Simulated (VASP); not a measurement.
# Sn2TeS with PBEsol + D3(BJ): from relaxation to properties, part 3 of 5

Aim: relax Sn2TeS, then compute properties on the relaxed cell. The cell is invented: it takes the structure of COD entry 1537798, SnS (space group 225 there), with some of its atoms replaced by other elements, volume scaled by an estimate. It may not be a known or stable phase.

VASP 6.6.1, plane waves and PAW; the level of theory is named at each step.

So far, gap on the k-mesh (eV): step 2 (rough relaxation of the start cell) 0.220. The relaxed cell has a = 4.221, c = 5.974 Å (conventional setting).

### Step 5. Band structure (PBEsol + D3(BJ))

Level of this step: PBEsol with D3(BJ); plane waves and PAW (Te, Sn_d, S); invented cell (VASP).

Levels along the symmetry lines show where the bands peak and cross; KPOINTS_OPT computes them in the converged potential.

INCAR

```
SYSTEM = Sn2TeS
PREC = Accurate
ENCUT = 400
EDIFF = 1E-06
NELM = 100
ISMEAR = 0
SIGMA = 0.05
LREAL = .FALSE.
ALGO = Normal
GGA = PS
IVDW = 12
NBANDS = 34
LORBIT = 11
LWAVE = .FALSE.
LCHARG = .FALSE.
KPAR = 2
```

POSCAR

```
Sn2TeS
1.0
    4.2211749133      0.0000000000      0.0000000000
    0.0000000000      4.2211749133      0.0000000000
    0.0000000000      0.0000000000      5.9736767881
Te Sn S
1 2 1
Direct
    0.5000000000      0.5000000000      0.5000000000
    0.5000000000      0.5000000000      0.0000000000
    0.0000000000      0.0000000000      0.5000000000
    0.0000000000      0.0000000000      0.0000000000
```

KPOINTS

```
Automatic mesh
0
Gamma
5 5 4
0 0 0
```

KPOINTS_OPT

```
Line mode
16
Line-mode
Reciprocal
  0.00000000   0.00000000   0.00000000 GAMMA
  0.00000000   0.50000000   0.00000000 X

  0.00000000   0.50000000   0.00000000 X
  0.50000000   0.50000000   0.00000000 M

  0.50000000   0.50000000   0.00000000 M
  0.00000000   0.00000000   0.00000000 GAMMA

  0.00000000   0.00000000   0.00000000 GAMMA
  0.00000000   0.00000000   0.50000000 Z

  0.00000000   0.00000000   0.50000000 Z
  0.00000000   0.50000000   0.50000000 R

  0.00000000   0.50000000   0.50000000 R
  0.50000000   0.50000000   0.50000000 A

  0.50000000   0.50000000   0.50000000 A
  0.00000000   0.00000000   0.50000000 Z

  0.00000000   0.50000000   0.00000000 X
  0.00000000   0.50000000   0.50000000 R

  0.50000000   0.50000000   0.00000000 M
  0.50000000   0.50000000   0.50000000 A
```

PAW data sets: Te, Sn_d and S (PBE family, release 64).

Command:

```sh
> mpirun -np 2 vasp_std
```

Output:

```text
[... set-up lines as in an earlier step ...]
 entering main loop
       N       E                     dE             d eps       ncg     rms          rms(c)
DAV:   1     0.315348557312E+03    0.31535E+03   -0.15909E+04  1328   0.126E+03
DAV:   2     0.257415590443E+02   -0.28961E+03   -0.27646E+03  1256   0.368E+02
DAV:   3    -0.158675504446E+02   -0.41609E+02   -0.40683E+02  1482   0.121E+02
DAV:   4    -0.177150218988E+02   -0.18475E+01   -0.18413E+01  1420   0.273E+01
DAV:   5    -0.177716604525E+02   -0.56639E-01   -0.56632E-01  1694   0.491E+00    0.870E+00
DAV:   6    -0.174298152533E+02    0.34185E+00   -0.83095E-01  1690   0.466E+00    0.544E+00
DAV:   7    -0.174316295847E+02   -0.18143E-02   -0.19594E-01  1482   0.175E+00    0.203E+00
DAV:   8    -0.174293177621E+02    0.23118E-02   -0.18818E-02  1548   0.701E-01    0.247E-01
DAV:   9    -0.174290909151E+02    0.22685E-03   -0.30620E-03  1592   0.233E-01    0.156E-01
DAV:  10    -0.174291619082E+02   -0.70993E-04   -0.41467E-04  1500   0.999E-02    0.763E-02
DAV:  11    -0.174291768113E+02   -0.14903E-04   -0.48064E-05  1454   0.305E-02    0.267E-02
DAV:  12    -0.174291772283E+02   -0.41703E-06   -0.84871E-06  1374   0.140E-02
   1 F= -.18879811E+02 E0= -.18879187E+02  d E =-.124819E-02
 Start KPOINTS_OPT (optional k-point list driver)
k-point batch [1-18\144]
       N       E                     dE             ncg
DAV:   1     0.152488365144E+04   -0.68763E+04     1318
DAV:   2    -0.385296231197E+04   -0.53778E+04     1248
DAV:   3    -0.463624171823E+04   -0.78328E+03     1472
DAV:   4    -0.467149914984E+04   -0.35257E+02     1380
DAV:   5    -0.467253987888E+04   -0.10407E+01     1688
DAV:   6    -0.467257094752E+04   -0.31069E-01     1478
DAV:   7    -0.467257264470E+04   -0.16972E-02     1840
DAV:   8    -0.467257267121E+04   -0.26510E-04     1278
DAV:   9    -0.467257267231E+04   -0.10953E-05      990
DAV:  10    -0.467257267239E+04   -0.81961E-07      782
[...]
k-point batch [127-144\144]
       N       E                     dE             ncg
DAV:   1     0.119141793959E+04   -0.19817E+05     1284
DAV:   2    -0.411195868484E+04   -0.53034E+04     1232
DAV:   3    -0.483331106049E+04   -0.72135E+03     1532
DAV:   4    -0.486166847959E+04   -0.28357E+02     1472
DAV:   5    -0.486256726287E+04   -0.89878E+00     1798
DAV:   6    -0.486258549641E+04   -0.18234E-01     1686
DAV:   7    -0.486258639021E+04   -0.89380E-03     1864
DAV:   8    -0.486258640005E+04   -0.98466E-05     1324
DAV:   9    -0.486258640066E+04   -0.60854E-06     1112
```

Elapsed: 95 s, on 2 MPI ranks of AMD EPYC 7R43, shared host; peak memory 0.39 GiB; 3.1 min of CPU time.

Parts of OUTCAR (step 5):

```text
   k-points           NKPTS =     18   k-points in BZ     NKDIM =     18   number of bands    NBANDS=     34

   NELECT =      40.0000    total number of electrons

 E-fermi :   7.1404

 k-point     1 :       0.0000    0.0000    0.0000
  band No.  band energies     occupation
    ...
     16       3.1590      2.00000
     17       3.1590      2.00000
     18       4.7472      2.00000
     19       4.7484      2.00000
     20       4.7484      2.00000
     21       9.4537      0.00000
     22      10.9737      0.00000
     23      11.1323      0.00000
     24      11.1323      0.00000
     25      12.4362      0.00000
    ...

 Edisp (eV)   -1.45063

  Total       0.02028     0.02028     0.00608     0.00000     0.00000     0.00000
  in kB       0.30522     0.30522     0.09147     0.00000     0.00000     0.00000
  external pressure =        0.23 kB  Pullay stress =        0.00 kB

  FREE ENERGIE OF THE ION-ELECTRON SYSTEM (eV)
  ---------------------------------------------------
  free  energy   TOTEN  =       -18.8798111763 eV

  energy  without entropy=      -18.8785629905  energy(sigma->0) =      -18.87918708

[... 8 parts as in an earlier step ...]

[... 9 further parts left out ...]
```

The k-mesh is coarse for a metal. Spin-orbit coupling is off here; with elements this heavy it splits and shifts levels by tenths of an eV or more.

This step gave:

```yaml
scf_cycles: 12
bands: 34
fermi_energy: 7.140 eV
pressure: 0.02340 GPa
metallic: yes
```

The electronic bands at the labelled points (eV, zero at the Fermi level; # counts the bands kept):

```
          point     #5     #6     #7     #8    #9   #10   #11   #12
              Γ  -3.98  -2.39  -2.39  -2.39  2.31  3.83  3.99  3.99
0.47 of the way  -2.92  -2.82  -2.10  -0.97  2.04  2.25  3.31  3.36
              X  -2.46  -2.02  -1.10  -0.57  1.04  1.26  1.46  1.80
0.47 of the way  -4.18  -4.04  -2.33  -2.15  2.26  2.86  2.94  3.62
              M  -4.14  -3.95  -3.95  -3.83  2.38  2.38  4.46  4.58
0.47 of the way  -3.35  -3.35  -2.31  -0.95  1.36  2.71  3.18  3.60
              Γ  -3.98  -2.39  -2.39  -2.39  2.31  3.83  3.99  3.99
0.47 of the way  -3.81  -2.64  -2.64  -1.27  2.09  2.49  3.84  3.84
              Z  -3.23  -3.23  -2.17  -1.72  2.00  2.52  2.90  3.70
0.53 of the way  -2.69  -2.63  -1.10  -0.83  0.82  1.31  2.20  2.33
              R  -2.05  -1.80  -0.57   0.43  0.49  0.61  0.67  0.77
0.53 of the way  -3.79  -3.56  -1.35  -0.41  0.61  1.03  2.71  3.35
              A  -4.84  -4.84  -1.36  -0.28  1.17  1.42  3.61  3.61
0.53 of the way  -2.30  -2.23  -0.71  -0.52  0.80  1.05  1.64  1.82
              Z  -3.23  -3.23  -2.17  -1.72  2.00  2.52  2.90  3.70
      jump to X  -2.46  -2.02  -1.10  -0.57  1.04  1.26  1.46  1.80
0.47 of the way  -2.40  -1.93  -0.88  -0.29  0.65  0.84  0.91  1.45
              R  -2.05  -1.80  -0.57   0.43  0.49  0.61  0.67  0.77
      jump to M  -4.14  -3.95  -3.95  -3.83  2.38  2.38  4.46  4.58
0.47 of the way  -4.29  -4.29  -2.88  -2.65  2.91  2.91  3.07  4.27
              A  -4.84  -4.84  -1.36  -0.28  1.17  1.42  3.61  3.61
```

Of the projections kept (Te, Sn, S), the largest for each band there; the rest of the weight can lie on other orbitals:

```
point       #5       #6       #7       #8       #9      #10      #11      #12
    Γ  Te 0.36   S 0.50   S 0.46   S 0.46  Sn 0.62  Sn 0.80  Sn 0.82  Sn 0.82
    X   S 0.90  Te 0.84   S 0.49  Sn 0.71  Sn 0.82  Sn 0.53  Sn 0.52  Sn 0.87
    M  Te 0.64   S 0.46   S 0.46   S 0.72  Sn 0.67  Sn 0.67  Sn 0.61  Sn 0.53
    Γ  Te 0.36   S 0.50   S 0.46   S 0.46  Sn 0.62  Sn 0.80  Sn 0.82  Sn 0.82
    Z   S 0.77   S 0.77   S 0.49  Sn 0.62  Sn 0.55  Sn 0.53  Sn 0.52  Sn 1.00
    R   S 0.47  Te 0.90  Sn 0.70  Sn 0.77  Sn 0.50  Sn 0.90  Sn 0.76  Sn 0.54
```

There is no gap at this level.

### Step 6. Total and projected DOS (PBEsol + D3(BJ))

A density of states needs more k-points than a total energy; ISMEAR = -5 takes tetrahedra, and LORBIT projects the states on the PAW spheres. The mesh is finer than in the run before.

INCAR, as its differences from that of step 5:

```diff
@@ -5,3 +5,3 @@
 NELM = 100
-ISMEAR = 0
+ISMEAR = -5
 SIGMA = 0.05
@@ -16 +16,2 @@
 KPAR = 2
+NEDOS = 2001
```

POSCAR is that of step 5.

KPOINTS

```
Automatic mesh
0
Gamma
8 8 6
0 0 0
```

Command:

```sh
> mpirun -np 2 vasp_std
```

Output:

```text
[... set-up lines as in an earlier step ...]
 entering main loop
       N       E                     dE             d eps       ncg     rms          rms(c)
DAV:   1     0.324685204275E+03    0.32469E+03   -0.15789E+04  4368   0.127E+03
DAV:   2     0.271298421113E+02   -0.29756E+03   -0.28485E+03  4136   0.376E+02
DAV:   3    -0.157990024909E+02   -0.42929E+02   -0.42054E+02  4898   0.122E+02
DAV:   4    -0.177329261629E+02   -0.19339E+01   -0.19276E+01  4782   0.279E+01
DAV:   5    -0.177919973625E+02   -0.59071E-01   -0.59070E-01  5782   0.501E+00    0.861E+00
DAV:   6    -0.174456649589E+02    0.34633E+00   -0.84413E-01  5602   0.444E+00    0.538E+00
DAV:   7    -0.174470875626E+02   -0.14226E-02   -0.18805E-01  5220   0.162E+00    0.206E+00
DAV:   8    -0.174452817784E+02    0.18058E-02   -0.18378E-02  5148   0.696E-01    0.233E-01
DAV:   9    -0.174448540339E+02    0.42774E-03   -0.31738E-03  5364   0.234E-01    0.156E-01
DAV:  10    -0.174449203406E+02   -0.66307E-04   -0.45457E-04  4970   0.108E-01    0.640E-02
DAV:  11    -0.174449431846E+02   -0.22844E-04   -0.47409E-05  4992   0.315E-02    0.258E-02
DAV:  12    -0.174449395083E+02    0.36762E-05   -0.15621E-05  4940   0.226E-02    0.163E-02
DAV:  13    -0.174449425792E+02   -0.30709E-05   -0.49819E-06  4544   0.138E-02    0.266E-03
DAV:  14    -0.174449406335E+02    0.19457E-05   -0.54526E-07  2592   0.397E-03    0.110E-03
DAV:  15    -0.174449407351E+02   -0.10158E-06   -0.12869E-07  2412   0.189E-03
   1 F= -.18895575E+02 E0= -.18895575E+02  d E =0.000000E+00
 -----------------------------------------------------------------------------
|                                                                             |
|           W    W    AA    RRRRR   N    N  II  N    N   GGGG   !!!           |
|           W    W   A  A   R    R  NN   N  II  NN   N  G    G  !!!           |
|           W    W  A    A  R    R  N N  N  II  N N  N  G       !!!           |
|           W WW W  AAAAAA  RRRRR   N  N N  II  N  N N  G  GGG   !            |
|           WW  WW  A    A  R   R   N   NN  II  N   NN  G    G                |
|           W    W  A    A  R    R  N    N  II  N    N   GGGG   !!!           |
|                                                                             |
|     Tetrahedron method does not include variations of the Fermi             |
|     occupations, so forces and stress will be inaccurate. We suggest        |
|     using a different smearing scheme ISMEAR = 1 or 2 for metals in         |
|     relaxations.                                                            |
|                                                                             |
 -----------------------------------------------------------------------------
```

It took 63 s on 2 MPI ranks; peak memory 0.48 GiB.

From OUTCAR (step 6):

```text
   k-points           NKPTS =     60   k-points in BZ     NKDIM =     60   number of bands    NBANDS=     34

   NELECT =      40.0000    total number of electrons

 E-fermi :   7.2461

 k-point     1 :       0.0000    0.0000    0.0000
  band No.  band energies     occupation
    ...
     16       3.1625      2.00000
     17       3.1625      2.00000
     18       4.7547      2.00000
     19       4.7547      2.00000
     20       4.7548      2.00000
     21       9.4527      0.00000
     22      10.9733      0.00000
     23      11.1456      0.00000
     24      11.1456      0.00000
     25      12.4380      0.00000
    ...

 Edisp (eV)   -1.45063

  Total       0.11302     0.11302     0.05659     0.00000     0.00000     0.00000
  in kB       1.70117     1.70117     0.85177     0.00000     0.00000     0.00000
  external pressure =        1.42 kB  Pullay stress =        0.00 kB

  FREE ENERGIE OF THE ION-ELECTRON SYSTEM (eV)
  ---------------------------------------------------
  free  energy   TOTEN  =       -18.8955746830 eV

  energy  without entropy=      -18.8955746830  energy(sigma->0) =      -18.89557468

[... 7 parts as in an earlier step ...]

[... 10 further parts left out ...]
```

With tetrahedra the forces and stress of a metal are not exact derivatives of the energy.

This step gave:

- SCF cycles: 15
- irreducible k-points: 60
- free energy (TOTEN): -18.90 eV
- Fermi energy: 7.246 eV
- pressure: 0.1418 GPa
- DOS at the Fermi level: 0.09632 states/eV/cell

The density of states has structure finer than the step of the table below, so its rows give means over 0.5 eV, whole bins alone (the curve runs from -12.0 to 4.42 eV). Peaks (eV: height): total -7.83: 3.03, -2.68: 3.93, 2.73: 3.91, 3.17: 5.27; Sn p -3.94: 0.471, 1.17: 1.05, 3.17: 1.37; S p -2.68: 0.978, 3.29: 0.674; Te p -2.68: 0.557, -0.88: 0.440, 3.17: 0.318, 3.94: 0.273; Sn s -7.83: 1.44, -0.88: 0.406.

States under -12.0 eV and over 4.4 eV are left out. The density of states by energy, zero at the Fermi level; means over each step; values in states/eV/cell:

```
energy (eV)    total     Sn p     S p    Te p     Sn s     Te s
      -11.5    0.295  0.00471  4.8e-5  2.1e-4  0.00641    0.189
      -11.0        0        0       0       0        0        0
      -10.5        0        0       0       0        0        0
      -10.0        0        0       0       0        0        0
       -9.5        0        0       0       0        0        0
       -9.0  0.00141   1.6e-6  3.0e-5  1.2e-4   6.4e-4   1.3e-5
       -8.5    0.619  0.00324  0.0168  0.0500    0.282  0.00566
       -8.0     2.46   0.0180  0.0763   0.168     1.16   0.0312
       -7.5     2.49   0.0264  0.0815   0.146     1.17   0.0670
       -7.0     1.39   0.0196  0.0556  0.0664    0.627   0.0853
       -6.5    0.643   0.0145  0.0266  0.0359    0.262   0.0613
       -6.0    0.434   0.0349  0.0202  0.0466    0.107   0.0321
       -5.5    0.875    0.128  0.0578   0.146   0.0572   0.0137
       -5.0     1.51    0.219   0.138   0.240   0.0755   0.0205
       -4.5     1.97    0.286   0.258   0.294   0.0511   0.0107
       -4.0     3.00    0.412   0.523   0.404   0.0586   0.0101
       -3.5     3.22    0.394   0.664   0.412   0.0721   0.0112
       -3.0     3.39    0.346   0.796   0.450   0.0924   0.0132
       -2.5     3.24    0.261   0.790   0.501    0.121   0.0128
       -2.0     1.64    0.159   0.328   0.226    0.183  0.00978
       -1.5     1.81    0.188   0.313   0.229    0.286   0.0171
       -1.0     2.07    0.206   0.245   0.359    0.354   0.0296
       -0.5     1.18    0.127  0.0969   0.220    0.208   0.0230
        0.0    0.157   0.0325  0.0130  0.0116   0.0146  0.00115
        0.5    0.905    0.266  0.0638  0.0300   0.0334  0.00717
        1.0     2.49    0.911   0.114  0.0590   0.0350   0.0575
        1.5     2.57    0.928   0.145  0.0892   0.0399   0.0616
        2.0     2.61    0.844   0.183   0.132   0.0505   0.0423
        2.5     3.10    0.827   0.254   0.180   0.0649   0.0336
        3.0     3.93     1.00   0.448   0.248   0.0834   0.0323
        3.5     2.85    0.685   0.346   0.222   0.0531   0.0178
        4.0     2.03    0.461   0.187   0.230   0.0374   0.0114
```

The finer mesh and the other smearing move the Fermi level by +0.11 eV from the 5×5×4 run, one measure of the sampling error in the zero of the bands above. Of the states within 0.3 eV of the Fermi level, the largest shares in the PAW spheres are Sn p 21 %, Sn s 9 % and S p 8 %. The rest lies in smaller channels or between the spheres.

(Continued in part 4 of 5.)

[Lines on the potential files, build, host, timing and source positions are cut from VASP's logs without a mark.]

[Logs are printed without paths, hosts, clocks, repeated set-up lines and the standing remarks that a program may print on its own settings, such as how far it seeks lower states.]

[Hosts, paths, dates, database ids (printed as entryN), source tags and the programs' standing remarks are cut or masked in the printed files.]

[A measured line is paired with the nearest computed mode of its activity, which favours agreement.]

[In band tables of VASP the shares of atoms and orbitals are scaled to a sum of 1 inside the atoms' spheres.]
